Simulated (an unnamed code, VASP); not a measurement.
# NbAs in two plane-wave programs

Wanted: the spread between two codes on one cell, functional and k mesh.

Main program and level: unnamed code; plane waves, with VASP 6.6.1 beside it; single point at PBE.

## Step 1: The starting structure

The structure is tetragonal, space group I4_1md (No. 109). Conventional cell: a = 3.452 Å, b = 3.452 Å, c = 11.680 Å, α = 90.00°, β = 90.00°, γ = 90.00°. Nearest to Nb lie 6 As at 2.60 to 2.63 Å. As has 6 Nb at 2.60 to 2.63 Å nearest. Farther neighbours are not listed.

## Step 2: unnamed code: single point, PBE

The unnamed code runs on its default PAW (the set named soft_2) files.

A single point gives forces, pressure and levels at one fixed geometry, so differences don't come from the geometry; what else differs is listed under the comparison.

Input file input.yaml:

```yaml
crystal:
  lattice:
    - [-1.72585, 1.72585, 5.84]
    - [1.72585, -1.72585, 5.84]
    - [1.72585, 1.72585, -5.84]
  atoms:
    - { symbol: Nb, position: [0.5, 0.0, 0.5] }
    - { symbol: Nb, position: [0.75, 0.75, 0.0] }
    - { symbol: As, position: [0.916, 0.416, 0.5] }
    - { symbol: As, position: [0.166, 0.166, 0.0] }
hamiltonian:
  xc: pbe
  pseudopotentials: { kind: paw }
kpoints:
  mp_grid: { grid: [11, 11, 11] }
scf:
  occupations: { method: fermi_dirac, width: 0.05 }
  n_extra_bands: 5
output:
  forces: true
  stress: true
  eigenvalues: true
```

Started as:

```bash
> dft run input.yaml --threads 2 --pin off --max-ram 4608MiB --backend cpu --events-out ev --progress --plain --runs-dir out
```

Numbers of over 12 decimals in the logs are rounded to 6 here.

The log of the run:

```text
basis.fft_grid_basis auto: the FFT boxes are laid along the combinations [[1, 0, 1], [0, 1, 1], [0, 0, 1]] of the cell's own vectors, 3.452, 3.452 and 6.330 Å long. The dense box has 24×24×45 points. Along the cell's own vectors, as sized, it would have 45×45×45, 3.52 times as many. Of the 8 symmetry operations that the crystal satisfies within crystal.symmetry.tolerance (time reversal apart; of a slab, those that ke [...]
scf.n_extra_bands = 5 over 28 filled bands (N_el = 56.0): the run solves 33 bands
Engine: dft, aarch64-unknown-linux-gnu
Pseudopotentials: kind: paw
Pseudopotential: Nb, paw, valence charge 13, recommended cutoff 420 eV (normal), Nb.paw
Pseudopotential: As, paw, valence charge 15, recommended cutoff 420 eV (normal), As.paw
Functional definition: PBE
  parameter kappa = 0.804
  parameter beta = 0.066725
  exchange = pbe_x(kappa = kappa, mu = beta*pi^2/3)
  correlation = pbe_c(beta = beta)
Crystal: 4 atoms, lattice volume = 69.579 Å³
Basis set: ecut = 420 eV, 1371 PW (Γ), FFT grids on a1+a3, a2+a3, a3, exchange–correlation on 48×48×90 points (8 copies of the dense FFT grid, shifted against one another)
Bands: 33, of which v1, the nominal top of the filled ones, is band 28 counted from 1 (27 counted from 0)
Symmetry: 8 space group operations
Space group: I41md (ITA 109), of the structure as read, at distance tolerance 4.1e-5 Å
k-points: 126 of 1331 (time reversal used)
Non-local potential: Nb, projectors of the file, l = 0: 3, l = 1: 2, l = 2: 2, l = 3: 1
Non-local potential: As, projectors of the file, l = 0: 2, l = 1: 2, l = 2: 3, l = 3: 1
PAW form: soft (Blöchl's): semilocal exchange-correlation on the pseudo side does not see the compensation charge
PAW one-centre angular grid: Nb, 590 points (default); XC on 64 Gauss nodes
PAW one-centre angular grid: As, 590 points (default); XC on 64 Gauss nodes
Initial density: superposition of atomic densities (neutral atoms: chi_scale 0, normalization atom), corrected by the library's trained network
Initial wavefunctions: pseudopotential atomic-orbital guess
Functional: x = pbe(κ = 0.804, μ = 0.219515), c = pbe(β = 0.066725)
SCF iter   1: F=—  HF=-18819.584255 eV  |F-HF|=—  |Δ(HF+E_count)|=         —  Δρ=7.15e-3  dr2=2.41e-2  ethr=1.77e-3  ⟨swp⟩=6.0  Hψ=16769  notcnv=0
preconditioner: auto → Kerker (q_TF=auto, 2.631 Å⁻¹)  [metal: Δε(μ)=0.023 eV  Ē_g=6.678 eV  σ=0.050 eV  W_gap=0.12  n_scr=24 (ndim 8)  ℏωp=19.9 eV  f_vac=0.000  D(μ)=0.71/eV (n_scr^D=2)]
SCF iter   2: F=—  HF=-18819.583644 eV  |F-HF|=—  |Δ(HF+E_count)|=   6.12e-4  Δρ=4.17e-3  dr2=7.75e-3  ethr=4.31e-5  ⟨swp⟩=1.1  Hψ=5184  notcnv=0  defer=3
SCF iter   3: F=—  HF=-18819.584338 eV  |F-HF|=—  |Δ(HF+E_count)|=   6.95e-4  Δρ=6.82e-4  dr2=2.78e-4  ethr=1.38e-5  ⟨swp⟩=2.8  Hψ=7027  notcnv=0  defer=3
SCF iter   4: F=—  HF=-18819.584249 eV  |F-HF|=—  |Δ(HF+E_count)|=   8.92e-5  Δρ=2.92e-4  dr2=7.29e-5  ethr=4.97e-7  ⟨swp⟩=2.0  Hψ=7254  notcnv=0  defer=3
SCF iter   5: F=—  HF=-18819.584241 eV  |F-HF|=—  |Δ(HF+E_count)|=   7.79e-6  Δρ=8.96e-5  dr2=7.11e-6  ethr=1.30e-7  ⟨swp⟩=2.8  Hψ=7582  notcnv=0  defer=3
SCF iter   6: F=—  HF=-18819.584240 eV  |F-HF|=—  |Δ(HF+E_count)|=   1.09e-6  Δρ=1.84e-5  dr2=3.05e-7  ethr=1.27e-8  ⟨swp⟩=2.9  Hψ=7313  notcnv=0  defer=3
SCF iter   7: F=-18819.584240 eV  HF=-18819.584240 eV  |F-HF|=1.16e-9  |Δ(HF+E_count)|=   8.33e-9  Δρ=4.01e-6  dr2=1.03e-8  ethr=1.79e-10  ⟨swp⟩=4.6  Hψ=14132  notcnv=0
SCF 1 converged in 7 iterations: F = -18819.584240 eV  dr2 = 1.03e-8
  greatest PAW one-centre occupation: 0.999 electrons in one spin orbital (limit 2), on the As atom at site 2 (counted from 0), in its partial waves of l = 2
SCF converged after 7 iterations
Free energy (F): -18819.584240 eV
Harris-Foulkes:  -18819.584240 eV  (|F-HF|=1.16e-9)
Internal energy: -18819.578107 eV  (E = F + TS)
E sigma→0 (E₀):  -18819.581174 eV
Entropy (-TS):   -0.006133 eV (-1.533 meV/atom)
Fermi energy:    16.307563 eV
--- Per-component energies (eV) ---
  E_band       = -484.188253
  E_kinetic    = 999.052579
  E_local      = -4331.969465  (includes V_loc(G=0)·N_el)
  E_nonlocal   = -1101.128205
  E_hartree    = 2145.460346
  E_xc         = -512.206845
  E_vxc        = -588.362142  (∫ρ·V_xc dr)
  E_paw        = -9818.534627  (= ΣΔE_a)
  E_vpaw       = 247.298167  (= ΣTr[D̂ρ^β])
  E_aug_tail   = 0.000027  (compensation charges beyond the density's cutoff)
  E_ewald      = -6200.251917
  E_smearing   = -0.006133  (= −TS)
  E_closure    = -0.000000  (closes the sum)
  Σ components = -18819.584240   (vs F -18819.584240, Δ=0.00e0)
--- Forces (eV/Å), atoms counted from 1 ---
  atom   1  Nb     0.00000000    -0.00000000    -0.29783981
  atom   2  Nb    -0.00000000    -0.00000000    -0.29783981
  atom   3  As     0.00000000     0.00000000     0.29783110
  atom   4  As    -0.00000000    -0.00000000     0.29783110
  max |Σ_I F_I| component: 1.74e-5 eV/Å
--- Stress (GPa, compression-positive) ---
        3.054533      -0.000000      -0.000000
       -0.000000       3.054533       0.000000
       -0.000000      -0.000000       3.759032
  P = ⅓ Tr σ = 3.2894 GPa (32.894 kbar)
--- Band table (eV; the first three rows and the last of 126) ---
  k-point 0: bands = [... 24 lower, 14.2768, 14.6355, 14.9214, 14.9214, 17.0300, 17.6055, 18.7173, 19.3143, ... 1 higher]
  k-point 1: bands = [... 24 lower, 14.0143, 14.4759, 15.0174, 15.1842, 16.7389, 17.2527, 18.7161, 18.9645, ... 1 higher]
  k-point 2: bands = [... 24 lower, 13.6079, 14.6736, 15.4090, 15.5806, 16.5537, 16.6710, 18.3438, 18.9383, ... 1 higher]
  k-point 125: bands = [... 24 lower, 13.6524, 14.1527, 15.3439, 15.8863, 17.0608, 17.8205, 18.0199, 18.2739, ... 1 higher]
```

The job ended after 28 s (2 threads of Arm Neoverse N1, shared host; peak memory 0.47 GiB; 42 s of CPU time).

In the SCF lines HF is the Harris–Foulkes energy and dr2 the Hartree energy of the density residual, in eV; the loop may stop once dr2 is under the threshold and the program's other checks hold. Hψ counts applications of the Hamiltonian.

The run ends at a pressure of 3.29 GPa, with forces up to 0.30 eV/Å.

## Step 3: VASP: single point, PBE

The same cell, functional, mesh and smearing now go to VASP, with its own data sets and cutoff.

Lines of VASP's logs that name or quote its potential files are left out.

Input file INCAR:

```
SYSTEM = NbAs
PREC = Accurate
ENCUT = 400
EDIFF = 1E-06
NELM = 100
ISMEAR = -1
SIGMA = 0.05
LREAL = .FALSE.
ALGO = Normal
GGA = PE
LORBIT = 11
LWAVE = .FALSE.
LCHARG = .FALSE.
KPAR = 2
ISIF = 2
```

Input file POSCAR:

```
NbAs
1.0
   -1.7258500000      1.7258500000      5.8400000000
    1.7258500000     -1.7258500000      5.8400000000
    1.7258500000      1.7258500000     -5.8400000000
Nb As
2 2
Direct
    0.5000000000      0.0000000000      0.5000000000
    0.7500000000      0.7500000000      0.0000000000
    0.9160000000      0.4160000000      0.5000000000
    0.1660000000      0.1660000000      0.0000000000
```

Input file KPOINTS:

```
Automatic mesh
0
Gamma
11 11 11
0 0 0
```

The projector-augmented-wave data sets are Nb_sv and As (PBE family, release 64).

Started as:

```bash
> mpirun -np 2 vasp_std
```

The log of the run:

```text
[banner, memory and clock lines left out]
running    2 mpi-ranks, on    1 nodes
 distrk:  each k-point on    1 cores,    2 groups
 distr:  one band on    1 cores,    1 groups

 POSCAR found type information on POSCAR NbAs
 POSCAR found :  2 types and       4 ions
 LDA part: xc-table for (Slater+PW92), standard interpolation
 POSCAR, INCAR and KPOINTS ok, starting setup
 FFT: planning ... GRIDC
 FFT: planning ... GRID_SOFT
 FFT: planning ... GRID
 WAVECAR not read
 entering main loop
       N       E                     dE             d eps       ncg     rms          rms(c)
DAV:   1     0.300516713145E+03    0.30052E+03   -0.17150E+04  5616   0.133E+03
DAV:   2    -0.786708177374E+01   -0.30838E+03   -0.30321E+03  6808   0.488E+02
DAV:   3    -0.329596936748E+02   -0.25093E+02   -0.24772E+02 10112   0.102E+02
DAV:   4    -0.343670443501E+02   -0.14074E+01   -0.14036E+01  8128   0.221E+01
DAV:   5    -0.344273266401E+02   -0.60282E-01   -0.60249E-01  9380   0.449E+00    0.113E+01
DAV:   6    -0.325165580378E+02    0.19108E+01   -0.10233E+01  8144   0.202E+01    0.322E+00
DAV:   7    -0.325185720146E+02   -0.20140E-02   -0.48152E-01  9298   0.387E+00    0.200E+00
DAV:   8    -0.325112034201E+02    0.73686E-02   -0.53655E-02  7536   0.154E+00    0.449E-01
DAV:   9    -0.325114785770E+02   -0.27516E-03   -0.79858E-03  9828   0.701E-01    0.235E-01
DAV:  10    -0.325116971062E+02   -0.21853E-03   -0.74390E-04  7062   0.269E-01    0.281E-02
DAV:  11    -0.325116856627E+02    0.11444E-04   -0.15281E-04  8202   0.683E-02    0.133E-02
DAV:  12    -0.325116810876E+02    0.45750E-05   -0.74948E-06  7082   0.269E-02    0.500E-03
DAV:  13    -0.325116806601E+02    0.42752E-06   -0.42278E-07  5040   0.593E-03
   1 F= -.32511681E+02 E0= -.32508605E+02  d E =-.615226E-02
```

Hardware: 2 MPI ranks of AMD EPYC 7R43 (Zen 3), shared host.

Parts of OUTCAR (step 3):

```text
ion  position               nearest neighbor table
   1  0.500  0.000  0.500-   4 2.60   4 2.60   3 2.63   3 2.63   3 2.63   3 2.63
   2  0.750  0.750  0.000-   3 2.60   3 2.60   4 2.63   4 2.63   4 2.63   4 2.63
   3  0.916  0.416  0.500-   2 2.60   2 2.60   1 2.63   1 2.63   1 2.63   1 2.63
   4  0.166  0.166  0.000-   1 2.60   1 2.60   2 2.63   2 2.63   2 2.63   2 2.63

  LATTYP: Found a body centered tetragonal cell.
 ALAT       =     3.4517000000
 C/A-ratio  =     3.3838398470

 Subroutine GETGRP returns: Found  8 space group operations
 (whereof  4 operations were pure point group operations)

The static configuration has the point symmetry C_2v.
 The point group associated with its full space group is C_4v.

 Found    126 irreducible k-points:

   k-points           NKPTS =    126   k-points in BZ     NKDIM =    126   number of bands    NBANDS=     22

   dimension x,y,z NGX =    42 NGY =   42 NGZ =   42
   dimension x,y,z NGXF=    84 NGYF=   84 NGZF=   84

   ENCUT  =  400.0 eV  29.40 Ry    5.42 a.u.  10.32 10.32 10.32*2*pi/ulx,y,z

   NELECT =      36.0000    total number of electrons

 k-points in reciprocal lattice and weights: Automatic mesh
   0.00000000  0.00000000  0.00000000       0.001
   0.09090909 -0.00000000  0.00000000       0.006
   0.18181818 -0.00000000  0.00000000       0.006
   0.27272727 -0.00000000  0.00000000       0.006
   0.36363636 -0.00000000  0.00000000       0.006
   0.45454545 -0.00000000  0.00000000       0.006
   0.09090909  0.09090909  0.00000000       0.006
   0.18181818  0.09090909  0.00000000       0.012
   0.27272727  0.09090909  0.00000000       0.012
[...]
-0.45454545  0.45454545  0.45454545       0.003
  -0.45454545 -0.45454545  0.45454545       0.002

 average (electrostatic) potential at core
       1 -79.2915       2 -79.2915       3 -44.9300       4 -44.9300

 E-fermi :   9.6463

 k-point     1 :       0.0000    0.0000    0.0000
  band No.  band energies     occupation
    ...
     14       7.3947      2.00000
     15       7.6107      2.00000
     16       7.9722      2.00000
     17       8.2635      2.00000
     18       8.2635      2.00000
     19      10.3681      0.00000
     20      10.9437      0.00000
     21      12.0582      0.00000
     22      12.6584      0.00000

 k-point     2 :       0.0909   -0.0000    0.0000
  band No.  band energies     occupation
    ...
     14       7.3132      2.00000
     15       7.6118      2.00000
     16       7.8702      2.00000
     17       8.2317      2.00000
     18       8.4125      2.00000
     19      10.2371      0.00001
     20      10.7947      0.00000
     21      11.9157      0.00000
     22      12.4512      0.00000

 k-point     3 :       0.1818   -0.0000    0.0000
  band No.  band energies     occupation
    ...
     14       7.1167      2.00000
     15       7.7913      2.00000
     16       7.9676      2.00000
     17       8.0693      2.00000
     18       8.7454      2.00000
     19      10.0354      0.00083
     20      10.6088      0.00000
     21      11.3670      0.00000
     22      12.2841      0.00000

  Total        1.2369844      1.2369844      1.5229185      0.0000000      0.0000000      0.0000000
  in kB       28.4836663     28.4836663     35.0677830      0.0000000      0.0000000      0.0000000
  external PRESSURE =      30.6783719 kB  Pullay stress =       0.0000000 kB

  energy-cutoff  :      400.00
  volume of cell :       69.58
      direct lattice vectors                 reciprocal lattice vectors
    -1.725850000  1.725850000  5.840000000     0.000000000  0.289712316  0.085616438
     1.725850000 -1.725850000  5.840000000     0.289712316  0.000000000  0.085616438
     1.725850000  1.725850000 -5.840000000     0.289712316  0.289712316  0.000000000

 POSITION                                       TOTAL-FORCE (eV/Angst)
 -----------------------------------------------------------------------------------
      0.00000      1.72585      0.00000        -0.000000      0.000000     -0.299974
      0.00000      0.00000      8.76000         0.000000     -0.000000     -0.299974
      0.00000      1.72585      4.85888         0.000000     -0.000000      0.299974
      0.00000      0.00000      1.93888        -0.000000      0.000000      0.299974
 -----------------------------------------------------------------------------------
    total drift:                               -0.000000     -0.000000      0.000174

  FREE ENERGIE OF THE ION-ELECTRON SYSTEM (eV)
  ---------------------------------------------------
  free  energy   TOTEN  =       -32.5116806601 eV

  energy  without entropy=      -32.5055283989  energy(sigma->0) =      -32.50860453

 total charge
# of ion       s       p       d       tot
------------------------------------------
    1        2.147   6.014   2.494  10.655
    2        2.147   6.014   2.494  10.655
    3        1.200   1.645   0.075   2.920
    4        1.200   1.645   0.075   2.920
--------------------------------------------------
tot          6.692  15.319   5.139  27.150

[... 3 further parts left out ...]
```

At this level the cell is under a pressure of 3.1 GPa, so at these settings it is away from equilibrium.

## Step 4: Side by side

Known differences besides the potentials themselves: the data sets hold 56 valence electrons in the unnamed code (default PAW (the set named soft_2) files) and 36 in VASP; the cutoff is 420 eV in the unnamed code and 400 eV in VASP; VASP leaves aspherical gradient terms in its spheres out (LASPH is not set), the unnamed code keeps them. Total energies have different zeros and are not compared.

The two programs side by side:

| quantity | unnamed code | VASP | difference |
| --- | --- | --- | --- |
| pressure (GPa) | 3.29 | 3.07 | +0.22 |

Forces (eV/Å; atoms numbered as in POSCAR):

| atom | unnamed code x, y, z | VASP x, y, z |
| --- | --- | --- |
| Nb1 | 0.000, 0.000, -0.298 | 0.000, 0.000, -0.300 |
| Nb2 | 0.000, 0.000, -0.298 | 0.000, 0.000, -0.300 |
| As3 | 0.000, 0.000, 0.298 | 0.000, 0.000, 0.300 |
| As4 | 0.000, 0.000, 0.298 | 0.000, 0.000, 0.300 |

The forces differ by 1.2 meV/Å r.m.s., which is 0.7 % of the r.m.s. force of 0.17 eV/Å (both taken over all components).

## Step 5: Results

```yaml
r_m_s_force_difference_single_point_pbe: 1.2 meV/Å
```

The r.m.s. force difference is 1.2 meV/Å (single point, PBE), within the 12 meV/Å picked in this series as the mark of a large difference. How closely two codes agree says nothing of how well the functional describes the real material.

[Lines on the potential files, build, host, timing and source positions are cut from VASP's logs without a mark.]

[Logs are printed without paths, hosts, clocks, repeated set-up lines and the standing remarks that a program may print on its own settings, such as how far it seeks lower states.]

[Hosts, paths, dates, database ids (printed as entryN), source tags and the programs' standing remarks are cut or masked in the printed files.]
